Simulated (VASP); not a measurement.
# La2Te3 (P-4m2) in VASP: notebook

The runs below take La2Te3 through single point, with PBE.

All numbers are computed with VASP 6.6.1; they aren't measurements. Logs are shortened: lines on timing, memory, paths and dates and some standing lists are left out, and cuts for length are marked.

**1. The cell of the first run**

The structure is tetragonal, space group P-4m2 (No. 115). The conventional cell has a = 4.470 Å, b = 4.470 Å, c = 9.056 Å, α = 90.00°, β = 90.00°, γ = 90.00°. Within 4.3 Å of La (site symmetry 2mm) lie 7 Te at 3.27 to 3.37 Å. Within 4.3 Å of Te (site symmetry 2mm) lie 5 La at 3.29 to 3.37 Å and 6 Te at 3.99 Å. Within 4.3 Å of Te (site symmetry -4m2) lie 4 La at 3.27 Å and 4 Te at 3.99 Å.

**2. Single point, PBE**

INCAR

```
ALGO = Normal
EDIFF = 1E-6
ENCUT = 500
GGA = PE
GGA_COMPAT = F
ISIF = 2
ISMEAR = 0
LASPH = T
LCHARG = T
LELF = T
LMAXMIX = 6
LREAL = F
LVHAR = T
LWAVE = F
NBANDS = 28
NELM = 200
PREC = Accurate
SIGMA = 0.01
```

KPOINTS

```
k-points
0
Gamma
  8 8 4
```

POSCAR

```
La2Te3
1.0
    4.4702914386      0.0000000000      0.0000000000
    0.0000000000      4.4702914386      0.0000000000
    0.0000000000      0.0000000000      9.0558737330
La Te
2 3
Direct
    0.5000000000      0.0000000000      0.2630562770
    0.0000000000      0.5000000000      0.7369437230
    0.0000000000      0.5000000000      0.3651871090
    0.5000000000      0.0000000000      0.6348128910
    0.5000000000      0.5000000000      0.0000000000
```

Potentials or basis: VASP PAW PBE potentials, release 64 (La, Te).

Launch:

```
> cat potpaw_PBE.64/La/POTCAR potpaw_PBE.64/Te/POTCAR > POTCAR
> mpirun -np 1 vasp_std > vasp.out
```

OUTCAR:

```text
EDIFF = 1E-6
   ENCUT = 500
   GGA = PE
   ISIF = 2
   ISMEAR = 0
   LASPH = T
   LREAL = F
   NELM = 200
   PREC = Accurate

 ion  position               nearest neighbor table
   1  0.500  0.000  0.263-   5 3.27   5 3.27   3 3.29   3 3.29   3 3.29   3 3.29   4 3.37
   2  0.000  0.500  0.737-   5 3.27   5 3.27   4 3.29   4 3.29   4 3.29   4 3.29   3 3.37
   3  0.000  0.500  0.365-   1 3.29   1 3.29   1 3.29   1 3.29   2 3.37
   4  0.500  0.000  0.635-   2 3.29   2 3.29   2 3.29   2 3.29   1 3.37
   5  0.500  0.500  0.000-   1 3.27   2 3.27   1 3.27   2 3.27

  LATTYP: Found a simple tetragonal cell.
 ALAT       =     4.4702914386
 C/A-ratio  =     2.0257904563

  Lattice vectors:

 A1 = (   4.4702914386,   0.0000000000,   0.0000000000)
 A2 = (   0.0000000000,   4.4702914386,   0.0000000000)
 A3 = (   0.0000000000,   0.0000000000,   9.0558737330)

Analysis of symmetry for initial positions (statically):
=====================================================================
 Subroutine PRICEL returns:
 Original cell was already a primitive cell.

 Routine SETGRP: Setting up the symmetry group for a
 simple tetragonal supercell.

 Subroutine GETGRP returns: Found  8 space group operations
 (whereof  8 operations were pure point group operations)
 out of a pool of 16 trial point group operations.

The static configuration has the point symmetry D_2d.

Analysis of symmetry for dynamics (positions and initial velocities):
=====================================================================
 Subroutine PRICEL returns:
 Original cell was already a primitive cell.

 Routine SETGRP: Setting up the symmetry group for a
 simple tetragonal supercell.

 Subroutine GETGRP returns: Found  8 space group operations
 (whereof  8 operations were pure point group operations)
 out of a pool of 16 trial point group operations.

The dynamic configuration has the point symmetry D_2d.

 Subroutine INISYM returns: Found  8 space group operations
 (whereof  8 operations are pure point group operations),
 and found     1 'primitive' translations

----------------------------------------------------------------------------------------

[... 90 lines left out ...]
   ISTART =      0    job   : 0-new  1-cont  2-samecut
   ICHARG =      2    charge: 1-file 2-atom 10-const
   ISPIN  =      1    spin polarized calculation?
   LNONCOLLINEAR =      F non collinear calculations
   LSORBIT =      F    spin-orbit coupling
   LASPH  =      T    aspherical Exc in radial PAW
   ENCUT  =  500.0 eV  36.75 Ry    6.06 a.u.   8.15  8.15 16.51*2*pi/ulx,y,z
   NELM   =    200;   NELMIN=  2; NELMDL= -5     # of ELM steps
   EDIFF  = 0.1E-05   stopping-criterion for ELM
   LREAL  =      F    real-space projection
   EDIFFG = 0.1E-04   stopping-criterion for IOM
   NSW    =      0    number of steps for IOM
   IBRION =     -1    ionic relax: 0-MD 1-quasi-New 2-CG
   NFREE  =      0    steps in history (QN), initial steepest desc. (CG)
   ISIF   =      2    stress and relaxation
   ISYM   =      2    0-nonsym 1-usesym 2-fastsym
   POTIM  = 0.5000    time-step for ionic-motion
   TEBEG  =    0.0;   TEEND  =   0.0 temperature during run
   PSTRESS=    0.0 pullay stress
   NELECT =      40.0000    total number of electrons
   NUPDOWN=      -1.0000    fix difference up-down
   EMIN   =  10.00;   EMAX   =-10.00  energy-range for DOS
   EFERMI =   0.00;   METHOD = LEGACY
   ISMEAR =     0;   SIGMA  =   0.01  broadening in eV -4-tet -1-fermi 0-gaus
   EFERMI_NEDOS =   21; number of points for ismear=-14 and -15
   IALGO  =     38    algorithm
   IMIX   =      4    mixing-type and parameters
     AMIX     =   0.40;   BMIX     =  1.00
     AMIX_MAG =   1.60;   BMIX_MAG =  1.00
  volume/ion in A,a.u.               =      36.19       244.25
  Fermi-wavevector in a.u.,A,eV,Ry     =   0.989830  1.870508 13.330503  0.979764
  Thomas-Fermi vector in A             =   2.121457
   LORBIT       =      0    0 simple, 1 ext, 2 COOP (PROOUT), +10 PAW based schemes
   GGA     = PE    functional components
   LHFCALC =     F    Hartree Fock is set to
   AEXX    =    0.0000 exact exchange contribution
   IVDW    =     0    specifies the selected vdW correction
   LEPSILON=     F    determine dielectric tensor
   LRPA    =     F    only Hartree local field effects (RPA)
 non-spin polarized calculation
 Gauss-broadening in eV      SIGMA  =   0.01
  energy-cutoff  :      500.00
  volume of cell :      180.97
 maximum number of plane-waves:      4616
 NGX is ok and might be reduce to    36
   NGX = 17   NGY = 17   NGZ = 33

 number of electron      39.9999998 magnetization

 Free energy of the ion-electron system (eV)
  ---------------------------------------------------
  ext. energy  EPLUGINS =         0.00000000
  ---------------------------------------------------
  free energy    TOTEN  =       -27.07849555 eV

  energy without entropy =      -27.07849555  energy(sigma->0) =      -27.07849555

 E-fermi :   5.8443     XC(G=0):  -9.0040

 val. band max:        5.7647904724   @ k =   0.1250   0.1250   0.0000
 cond. band min:       5.9239340016   @ k =   0.0000   0.0000   0.0000
 fundamental gap:      0.1591435292
 Fermi energy:         5.8442940059

 k-point     1 :       0.0000    0.0000    0.0000
  band No.  band energies     occupation
      1     -26.7843      2.00000
      2     -26.7814      2.00000
      3     -10.5896      2.00000
      4     -10.4860      2.00000
      5     -10.4860      2.00000
      6     -10.4523      2.00000
[... 733 lines left out ...]
     27       8.0120      0.00000
     28       8.0509      0.00000

 [... further k-points ...]
[... 5 lines left out ...]
  --------------------------------------------------------------------------------------
  -------------------------------------------------------------------------------------
  Total       -0.0673527     -0.0673527     -0.0675927      0.0000000      0.0000000      0.0000000
  in kB       -0.5962984     -0.5962984     -0.5984231      0.0000000      0.0000000      0.0000000
  external PRESSURE =      -0.5970066 kB  Pullay stress =       0.0000000 kB

 VOLUME and BASIS-vectors are now :
 -----------------------------------------------------------------------------
  energy-cutoff  :      500.00
  volume of cell :      180.97
      direct lattice vectors                 reciprocal lattice vectors
     4.470291439  0.000000000  0.000000000     0.223699062  0.000000000  0.000000000
     0.000000000  4.470291439  0.000000000     0.000000000  0.223699062  0.000000000
     0.000000000  0.000000000  9.055873733     0.000000000  0.000000000  0.110425568

 POSITION                                       TOTAL-FORCE (eV/Angst)
 -----------------------------------------------------------------------------------
      2.23515      0.00000      2.38220        -0.000000      0.000000      0.001470
      0.00000      2.23515      6.67367         0.000000      0.000000     -0.001470
      0.00000      2.23515      3.30709        -0.000000      0.000000      0.001684
      2.23515      0.00000      5.74879         0.000000      0.000000     -0.001684
      2.23515      2.23515      0.00000        -0.000000     -0.000000      0.000000
 -----------------------------------------------------------------------------------
    total drift:                                0.000000      0.000000      0.000000

  FREE ENERGIE OF THE ION-ELECTRON SYSTEM (eV)
  ---------------------------------------------------
  free  energy   TOTEN  =       -27.0784955500 eV

  energy  without entropy=      -27.0784955500  energy(sigma->0) =      -27.07849555
```

OSZICAR:

```text
N       E                     dE             d eps       ncg     rms          rms(c)
DAV:   1     0.414444567367E+03    0.41444E+03   -0.14110E+04  2520   0.159E+03
DAV:   2     0.512389901735E+02   -0.36321E+03   -0.35216E+03  3544   0.294E+02
DAV:   3    -0.211220468098E+02   -0.72361E+02   -0.70342E+02  3852   0.157E+02
DAV:   4    -0.266662362047E+02   -0.55442E+01   -0.55281E+01  4456   0.469E+01
DAV:   5    -0.271448340754E+02   -0.47860E+00   -0.47819E+00  4280   0.121E+01    0.597E+00
DAV:   6    -0.270776769944E+02    0.67157E-01   -0.11679E+00  4584   0.602E+00    0.357E+00
DAV:   7    -0.270664055827E+02    0.11271E-01   -0.35288E-01  4168   0.422E+00    0.102E+00
DAV:   8    -0.270773012748E+02   -0.10896E-01   -0.45202E-02  4736   0.175E+00    0.357E-01
DAV:   9    -0.270773332448E+02   -0.31970E-04   -0.77263E-03  3944   0.574E-01    0.126E-01
DAV:  10    -0.270781135963E+02   -0.78035E-03   -0.12777E-03  4568   0.299E-01    0.611E-02
DAV:  11    -0.270784195431E+02   -0.30595E-03   -0.35782E-04  3624   0.101E-01    0.147E-02
DAV:  12    -0.270784809367E+02   -0.61394E-04   -0.11824E-04  4632   0.654E-02    0.121E-02
DAV:  13    -0.270784927315E+02   -0.11795E-04   -0.26910E-05  3816   0.257E-02    0.495E-03
DAV:  14    -0.270784951286E+02   -0.23971E-05   -0.57726E-06  3328   0.142E-02    0.255E-03
DAV:  15    -0.270784955500E+02   -0.42142E-06   -0.81711E-07  3024   0.932E-03
   1 F= -.27078496E+02 E0= -.27078496E+02  d E =-.374906E-31
```

stdout:

```text
POSCAR found type information on POSCAR LaTe
 POSCAR found :  2 types and       5 ions
 scaLAPACK will be used
 LDA part: xc-table for (Slater+PW92), standard interpolation
 POSCAR, INCAR and KPOINTS ok, starting setup
 FFT: planning ... GRIDC
 FFT: planning ... GRID_SOFT
 FFT: planning ... GRID
 WAVECAR not read
 entering main loop
```

It took 8.6 min on 1 thread of Intel Xeon 8259CL, shared host; peak memory 0.43 GiB.

What came out:

```yaml
Free_energy: -27.0785 eV
Pressure: -0.1 GPa
Band_gap_on_the_k_mesh: 0.16 eV, indirect (least direct gap 0.38 eV)
```

Caveat: spin-orbit coupling is left out, which moves the levels of the heavy elements. A k mesh can miss the band edges.

(Continued in part 2 of 3.)
